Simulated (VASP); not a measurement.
# Li2CO3 (C2/c) in VASP: single point with r2SCAN

Aim: the single point of Li2CO3 with r2SCAN.

Everything below comes from runs of VASP 6.6.1. Logs are shortened: lines on timing, memory, paths and dates and some standing lists are left out, and cuts for length are marked.

### 1 The cell of the first run

The structure is monoclinic, space group C2/c (No. 15). Conventional cell: a = 8.461 Å, b = 5.033 Å, c = 6.273 Å, α = 90.00°, β = 114.83°, γ = 90.00°. Li (site symmetry 1) has 4 O at 1.91 to 2.05 Å within 2.5 Å. C (site symmetry 2) has 3 O at 1.29 to 1.30 Å within 1.7 Å. O (site symmetry 2) has 1 C at 1.29 Å within 1.7 Å. Within 1.7 Å of O (site symmetry 1) lie 1 C at 1.30 Å.

### 2 Single point, r2SCAN

File POSCAR:

```
Li2CO3
1.0
    4.2304671200      2.5164783900      0.0000000000
    4.2304671200     -2.5164783900      0.0000000000
    2.6341417800      0.0000000000     -5.6929750300
Li C O
4 2 6
Direct
    0.6449000000      0.7481000000      0.1656000000
    0.2519000000      0.3551000000      0.3344000000
    0.3551000000      0.2519000000      0.8344000000
    0.7481000000      0.6449000000      0.6656000000
    0.0657000000      0.9343000000      0.7500000000
    0.9343000000      0.0657000000      0.2500000000
    0.3213000000      0.6787000000      0.7500000000
    0.6787000000      0.3213000000      0.2500000000
    0.0824000000      0.2094000000      0.6873000000
    0.7906000000      0.9176000000      0.8127000000
    0.9176000000      0.7906000000      0.3127000000
    0.2094000000      0.0824000000      0.1873000000
```

File INCAR.step1:

```
SYSTEM = Li2CO3
PREC     = Accurate       ! precision mode
ENCUT    = 520            ! plane-wave cutoff, eV
ISMEAR   = -5             ! smearing method
SIGMA    = 0.1            ! smearing width, eV
LREAL    = .False.        ! projectors in reciprocal space
LASPH    = .True.         ! aspherical terms in the spheres
NELM     = 100            ! most SCF steps
NBANDS   = 40             ! bands
GGA      = PE             ! functional
ALGO     = Normal         ! electronic algorithm
EDIFF    = 1E-4           ! SCF threshold, eV
LWAVE    = .True.         ! write WAVECAR
LCHARG   = .False.        ! write CHGCAR
```

File INCAR.step2:

```
SYSTEM = Li2CO3
PREC     = Accurate       ! precision mode
ENCUT    = 520            ! plane-wave cutoff, eV
EDIFF    = 1E-6           ! SCF threshold, eV
ISMEAR   = -1             ! smearing method
SIGMA    = 0.1            ! smearing width, eV
LREAL    = .False.        ! projectors in reciprocal space
LASPH    = .True.         ! aspherical terms in the spheres
NELM     = 100            ! most SCF steps
ALGO     = Normal         ! electronic algorithm
ISIF     = 2              ! what is computed and relaxed
LWAVE    = .False.        ! write WAVECAR
LCHARG   = .False.        ! write CHGCAR
METAGGA  = R2SCAN         ! meta-GGA
LMIXTAU  = .True.       
LORBIT   = 10             ! projections on sites
NBANDS   = 40             ! bands
ISTART   = 1
```

File KPOINTS:

```
regular mesh
0
Gamma
  5 5 4
  0 0 0
```

Potentials or basis: VASP PAW PBE potentials, release 64 (Li_sv, C, O).

Run with:

```console
cat potpaw_PBE.64/Li_sv/POTCAR potpaw_PBE.64/C/POTCAR potpaw_PBE.64/O/POTCAR > POTCAR
cp INCAR.step1 INCAR
mpirun -np 1 vasp_std > vasp.out
cp INCAR.step2 INCAR
mpirun -np 1 vasp_std > vasp.out
```

OUTCAR:

```text
SYSTEM = Li2CO3
   PREC = Accurate
   ENCUT = 520
   EDIFF = 1E-6
   ISMEAR = -1
   LREAL = .False.
   LASPH = .True.
   NELM = 100
   ISIF = 2
   METAGGA = R2SCAN
   LORBIT = 10
   ISTART = 1

 ion  position               nearest neighbor table
   1  0.645  0.748  0.166-   8 1.91  12 1.98  11 2.00  10 2.05
   2  0.252  0.355  0.334-   8 1.91  11 1.98  12 2.00   9 2.05
   3  0.355  0.252  0.834-   7 1.91  10 1.98   9 2.00  12 2.05
   4  0.748  0.645  0.666-   7 1.91   9 1.98  10 2.00  11 2.05
   5  0.066  0.934  0.750-   7 1.29   9 1.30  10 1.30
   6  0.934  0.066  0.250-   8 1.29  11 1.30  12 1.30
   7  0.321  0.679  0.750-   5 1.29   4 1.91   3 1.91
   8  0.679  0.321  0.250-   6 1.29   2 1.91   1 1.91
   9  0.082  0.209  0.687-   5 1.30   4 1.98   3 2.00   2 2.05
  10  0.791  0.918  0.813-   5 1.30   3 1.98   4 2.00   1 2.05
  11  0.918  0.791  0.313-   6 1.30   2 1.98   1 2.00   4 2.05
  12  0.209  0.082  0.187-   6 1.30   1 1.98   2 2.00   3 2.05

  LATTYP: Found a base centered monoclinic cell.
 ALAT       =     8.4609342400
 B/A-ratio  =     0.5948464599
 C/A-ratio  =     0.7413899523
 COS(beta)  =    -0.4199273208

  Lattice vectors:

 A1 = (  -4.2304671200,  -2.5164783900,   0.0000000000)
 A2 = (  -4.2304671200,   2.5164783900,   0.0000000000)
 A3 = (   2.6341417800,   0.0000000000,  -5.6929750300)

Analysis of symmetry for initial positions (statically):
=====================================================================
 Subroutine PRICEL returns:
 Original cell was already a primitive cell.

 Routine SETGRP: Setting up the symmetry group for a
 base centered monoclinic supercell.

 Subroutine GETGRP returns: Found  4 space group operations
 (whereof  2 operations were pure point group operations)
 out of a pool of  4 trial point group operations.

The static configuration has the point symmetry S_2 .
 The point group associated with its full space group is C_2h.

Analysis of symmetry for dynamics (positions and initial velocities):
=====================================================================
 Subroutine PRICEL returns:
 Original cell was already a primitive cell.

 Routine SETGRP: Setting up the symmetry group for a
 base centered monoclinic supercell.

 Subroutine GETGRP returns: Found  4 space group operations
 (whereof  2 operations were pure point group operations)
 out of a pool of  4 trial point group operations.

The dynamic configuration has the point symmetry S_2 .
 The point group associated with its full space group is C_2h.

 Subroutine INISYM returns: Found  4 space group operations
 (whereof  2 operations are pure point group operations),
 and found     1 'primitive' translations

----------------------------------------------------------------------------------------

                                     Primitive cell

  volume of cell :     121.2134

  direct lattice vectors                    reciprocal lattice vectors
     4.230467120  2.516478390  0.000000000     0.118190258  0.198690361  0.054686679
     4.230467120 -2.516478390  0.000000000     0.118190258 -0.198690361  0.054686679
     2.634141780  0.000000000 -5.692975030     0.000000000  0.000000000 -0.175655083

  length of vectors
     4.922348580  4.922348580  6.272851633     0.237565632  0.237565632  0.175655083

  position of ions in fractional coordinates (direct lattice)
     0.644900000  0.748100000  0.165600000
     0.251900000  0.355100000  0.334400000
     0.355100000  0.251900000  0.834400000
     0.748100000  0.644900000  0.665600000
     0.065700000  0.934300000  0.750000000
     0.934300000  0.065700000  0.250000000
     0.321300000  0.678700000  0.750000000
     0.678700000  0.321300000  0.250000000
     0.082400000  0.209400000  0.687300000
     0.790600000  0.917600000  0.812700000
     0.917600000  0.790600000  0.312700000
     0.209400000  0.082400000  0.187300000

  ion indices of the primitive-cell ions
   primitive index   ion index
                 1           1
                 2           2
                 3           3
                 4           4
                 5           5
                 6           6
                 7           7
                 8           8
                 9           9
                10          10
                11          11
                12          12

----------------------------------------------------------------------------------------

 KPOINTS: regular mesh

Automatic generation of k-mesh.
 Grid dimensions read from file:
 generate k-points for:    5    5    4

 Generating k-lattice:

  Cartesian coordinates                     Fractional coordinates (reciprocal lattice)
     0.023638052  0.039738072  0.010937336     0.200000000  0.000000000  0.000000000
     0.023638052 -0.039738072  0.010937336     0.000000000  0.200000000  0.000000000
     0.000000000  0.000000000 -0.043913771     0.000000000  0.000000000  0.250000000

  Length of vectors
     0.047513126  0.047513126  0.043913771

  Shift w.r.t. Gamma in fractional coordinates (k-lattice)
     0.000000000  0.000000000  0.000000000

 Subroutine IBZKPT returns following result:
 ===========================================

 Found     33 irreducible k-points:

 Following reciprocal coordinates:
            Coordinates               Weight
  0.000000  0.000000  0.000000      1.000000
  0.200000  0.000000 -0.000000      4.000000
  0.400000  0.000000 -0.000000      4.000000
  0.200000  0.200000 -0.000000      2.000000
  0.400000  0.200000 -0.000000      4.000000
 -0.400000  0.200000  0.000000      4.000000
[... 16 lines left out ...]
 -0.200000 -0.400000  0.250000      4.000000
 -0.200000 -0.200000  0.250000      2.000000
 [... further k-points ...]
   k-points           NKPTS =     33   k-points in BZ     NKDIM =     33   number of bands    NBANDS=     40
   number of dos      NEDOS =    301   number of ions     NIONS =     12
   total plane-waves  NPLWV =  76800
   dimension x,y,z NGX =    40 NGY =   40 NGZ =   48
   dimension x,y,z NGXF=    80 NGYF=   80 NGZF=   96
   ions per type =               4   2   6
   NGX,Y,Z   is equivalent  to a cutoff of  13.51, 13.51, 12.72 a.u.
   NGXF,Y,Z  is equivalent  to a cutoff of  27.02, 27.02, 25.44 a.u.
 SYSTEM =  Li2CO3
   PREC   = accura    normal or accurate (medium, high low for compatibility)
   ISTART =      1    job   : 0-new  1-cont  2-samecut
   ICHARG =      0    charge: 1-file 2-atom 10-const
   ISPIN  =      1    spin polarized calculation?
   LNONCOLLINEAR =      F non collinear calculations
   LSORBIT =      F    spin-orbit coupling
   LASPH  =      T    aspherical Exc in radial PAW
   ENCUT  =  520.0 eV  38.22 Ry    6.18 a.u.   9.15  9.15 11.66*2*pi/ulx,y,z
   NELM   =    100;   NELMIN=  2; NELMDL=  0     # of ELM steps
   EDIFF  = 0.1E-05   stopping-criterion for ELM
   LREAL  =      F    real-space projection
[... 7 lines left out ...]
   TEBEG  =    0.0;   TEEND  =   0.0 temperature during run
   PSTRESS=    0.0 pullay stress
   NELECT =      56.0000    total number of electrons
   NUPDOWN=      -1.0000    fix difference up-down
   EMIN   =  10.00;   EMAX   =-10.00  energy-range for DOS
   EFERMI =   0.00;   METHOD = LEGACY
   ISMEAR =    -1;   SIGMA  =   0.10  broadening in eV -4-tet -1-fermi 0-gaus
   EFERMI_NEDOS =   21; number of points for ismear=-14 and -15
   IALGO  =     38    algorithm
   IMIX   =      4    mixing-type and parameters
     AMIX     =   0.40;   BMIX     =  1.00
     AMIX_MAG =   1.60;   BMIX_MAG =  1.00
  volume/ion in A,a.u.               =      10.10        68.17
  Fermi-wavevector in a.u.,A,eV,Ry     =   1.265573  2.391586 21.792115  1.601675
  Thomas-Fermi vector in A             =   2.398819
   LORBIT       =     10    0 simple, 1 ext, 2 COOP (PROOUT), +10 PAW based schemes
   METAGGA = R2SCAN    functional components
   LHFCALC =     F    Hartree Fock is set to
   AEXX    =    0.0000 exact exchange contribution
   IVDW    =     0    specifies the selected vdW correction
   LEPSILON=     F    determine dielectric tensor
   LRPA    =     F    only Hartree local field effects (RPA)
 non-spin polarized calculation
  energy-cutoff  :      520.00
  volume of cell :      121.21
 maximum number of plane-waves:      3282
 NGX is ok and might be reduce to    40
   NGX = 19   NGY = 19   NGZ = 23

 number of electron      56.0000018 magnetization

 Free energy of the ion-electron system (eV)
  ---------------------------------------------------
  ext. energy  EPLUGINS =         0.00000000
  ---------------------------------------------------
  free energy    TOTEN  =       -89.57792960 eV

  energy without entropy =      -89.57792960  energy(sigma->0) =      -89.57792960

 E-fermi :   2.3282     XC(G=0):  -9.6460

 val. band max:       -0.1142438946   @ k =  -0.4000   0.4000   0.0000
 cond. band min:       5.6283219762   @ k =   0.0000   0.0000   0.0000
 fundamental gap:      5.7425658708
 Fermi energy:         2.3282402083

 k-point     1 :       0.0000    0.0000    0.0000
  band No.  band energies     occupation
      1     -44.1360      2.00000
      2     -44.1181      2.00000
      3     -44.1162      2.00000
      4     -44.1092      2.00000
      5     -22.7016      2.00000
      6     -22.5023      2.00000
[... 32 lines left out ...]
     39      12.9412      0.00000
     40      13.3031      0.00000

 k-point     2 :       0.2000    0.0000   -0.0000
  band No.  band energies     occupation
      1     -44.1342      2.00000
      2     -44.1191      2.00000
      3     -44.1162      2.00000
      4     -44.1099      2.00000
      5     -22.6879      2.00000
      6     -22.5033      2.00000
[... 935 lines left out ...]
     39      12.9946      0.00000
     40      14.0320      0.00000

 k-point    24 :      -0.2000   -0.2000    0.2500
  band No.  band energies     occupation
      1     -44.1317      2.00000
      2     -44.1248      2.00000
      3     -44.1117      2.00000
      4     -44.1113      2.00000
      5     -22.6457      2.00000
      6     -22.5449      2.00000
[... 32 lines left out ...]
     39      12.6949      0.00000
     40      13.7516      0.00000

 [... further k-points ...]

------------------------ aborting loop because EDIFF is reached ----------------------------------------

  FORCE on cell =-STRESS in cart. coord.  units (eV):
  Direction    XX          YY          ZZ          XY          YZ          ZX
  --------------------------------------------------------------------------------------
  -------------------------------------------------------------------------------------
  Total       -2.6444101     -2.9364224     -1.8165242      0.0000000      0.0000000     -0.1876166
  in kB      -34.9533320    -38.8130978    -24.0104866      0.0000000      0.0000000     -2.4798822
  external PRESSURE =     -32.5923055 kB  Pullay stress =       0.0000000 kB

 VOLUME and BASIS-vectors are now :
 -----------------------------------------------------------------------------
  energy-cutoff  :      520.00
  volume of cell :      121.21
      direct lattice vectors                 reciprocal lattice vectors
     4.230467120  2.516478390  0.000000000     0.118190258  0.198690361  0.054686679
     4.230467120 -2.516478390  0.000000000     0.118190258 -0.198690361  0.054686679
     2.634141780  0.000000000 -5.692975030     0.000000000  0.000000000 -0.175655083

 POSITION                                       TOTAL-FORCE (eV/Angst)
 -----------------------------------------------------------------------------------
      6.32925     -0.25970     -0.94276         0.051243     -0.053473      0.036841
      3.44875     -0.25970     -1.90373        -0.051243     -0.053473     -0.036841
      4.76582      0.25970     -4.75022        -0.051243      0.053473     -0.036841
      7.64633      0.25970     -3.78924         0.051243      0.053473      0.036841
      6.20607     -2.18581     -4.26973        -0.000000      0.222275     -0.000000
      4.88900      2.18581     -1.42324         0.000000     -0.222275     -0.000000
      6.20607     -0.89939     -4.26973        -0.000000     -0.285881     -0.000000
      4.88900      0.89939     -1.42324         0.000000      0.285881     -0.000000
      3.04490     -0.31959     -3.91278        -0.047831      0.005774      0.000430
      9.36725     -0.31959     -4.62668         0.047831      0.005774     -0.000430
      8.05018      0.31959     -1.78019         0.047831     -0.005774     -0.000430
      1.72783      0.31959     -1.06629        -0.047831     -0.005774      0.000430
 -----------------------------------------------------------------------------------
    total drift:                               -0.000000     -0.000000      0.000000

  FREE ENERGIE OF THE ION-ELECTRON SYSTEM (eV)
  ---------------------------------------------------
  free  energy   TOTEN  =       -89.5779295952 eV

  energy  without entropy=      -89.5779295951  energy(sigma->0) =      -89.57792960

 total charge

# of ion       s       p       d       tot
------------------------------------------
    1        2.017   0.018   0.000   2.035
    2        2.017   0.018   0.000   2.035
    3        2.017   0.018   0.000   2.035
    4        2.017   0.018   0.000   2.035
    5        0.858   1.658   0.000   2.517
    6        0.858   1.658   0.000   2.517
    7        1.568   3.635   0.000   5.204
    8        1.568   3.635   0.000   5.204
    9        1.564   3.635   0.000   5.199
   10        1.564   3.635   0.000   5.199
   11        1.564   3.635   0.000   5.199
   12        1.564   3.635   0.000   5.199
--------------------------------------------------
tot         19.179  25.200   0.000  44.379
```

Run time: 6.2 min. Hardware: 1 thread of Intel Xeon 6975P-C (Granite Rapids), shared host; peak memory 0.35 GiB.

What came out:

| Item | Value |
| --- | --- |
| Free energy | -89.5779 eV |
| Largest force | 0.286 eV/Å |
| Band gap on the k mesh | 5.74 eV (least direct gap 5.85 eV) |
| Valence electrons inside the program's atomic spheres | Li 2.04; C 2.52; O 5.20 |

Forces on the atoms (eV/Å):
```
Li   0.051 -0.053  0.037
Li  -0.051 -0.053 -0.037
Li  -0.051  0.053 -0.037
Li   0.051  0.053  0.037
C    0.000  0.222  0.000
C    0.000 -0.222  0.000
O    0.000 -0.286  0.000
O    0.000  0.286  0.000
O   -0.048  0.006  0.000
O    0.048  0.006  0.000
O    0.048 -0.006  0.000
O   -0.048 -0.006  0.000
```

Caveat: the cutoff is under 1.25 times the usual one of these potentials, so pressure, stress and relaxed cells hold a basis-set (Pulay) error; the PAW data sets were made with another functional, which shifts forces and pressure a little; an odd mesh through Γ misses points on the zone boundary, where band edges can lie. r2SCAN opens gaps a little over a GGA but as a rule still falls short of measured ones.
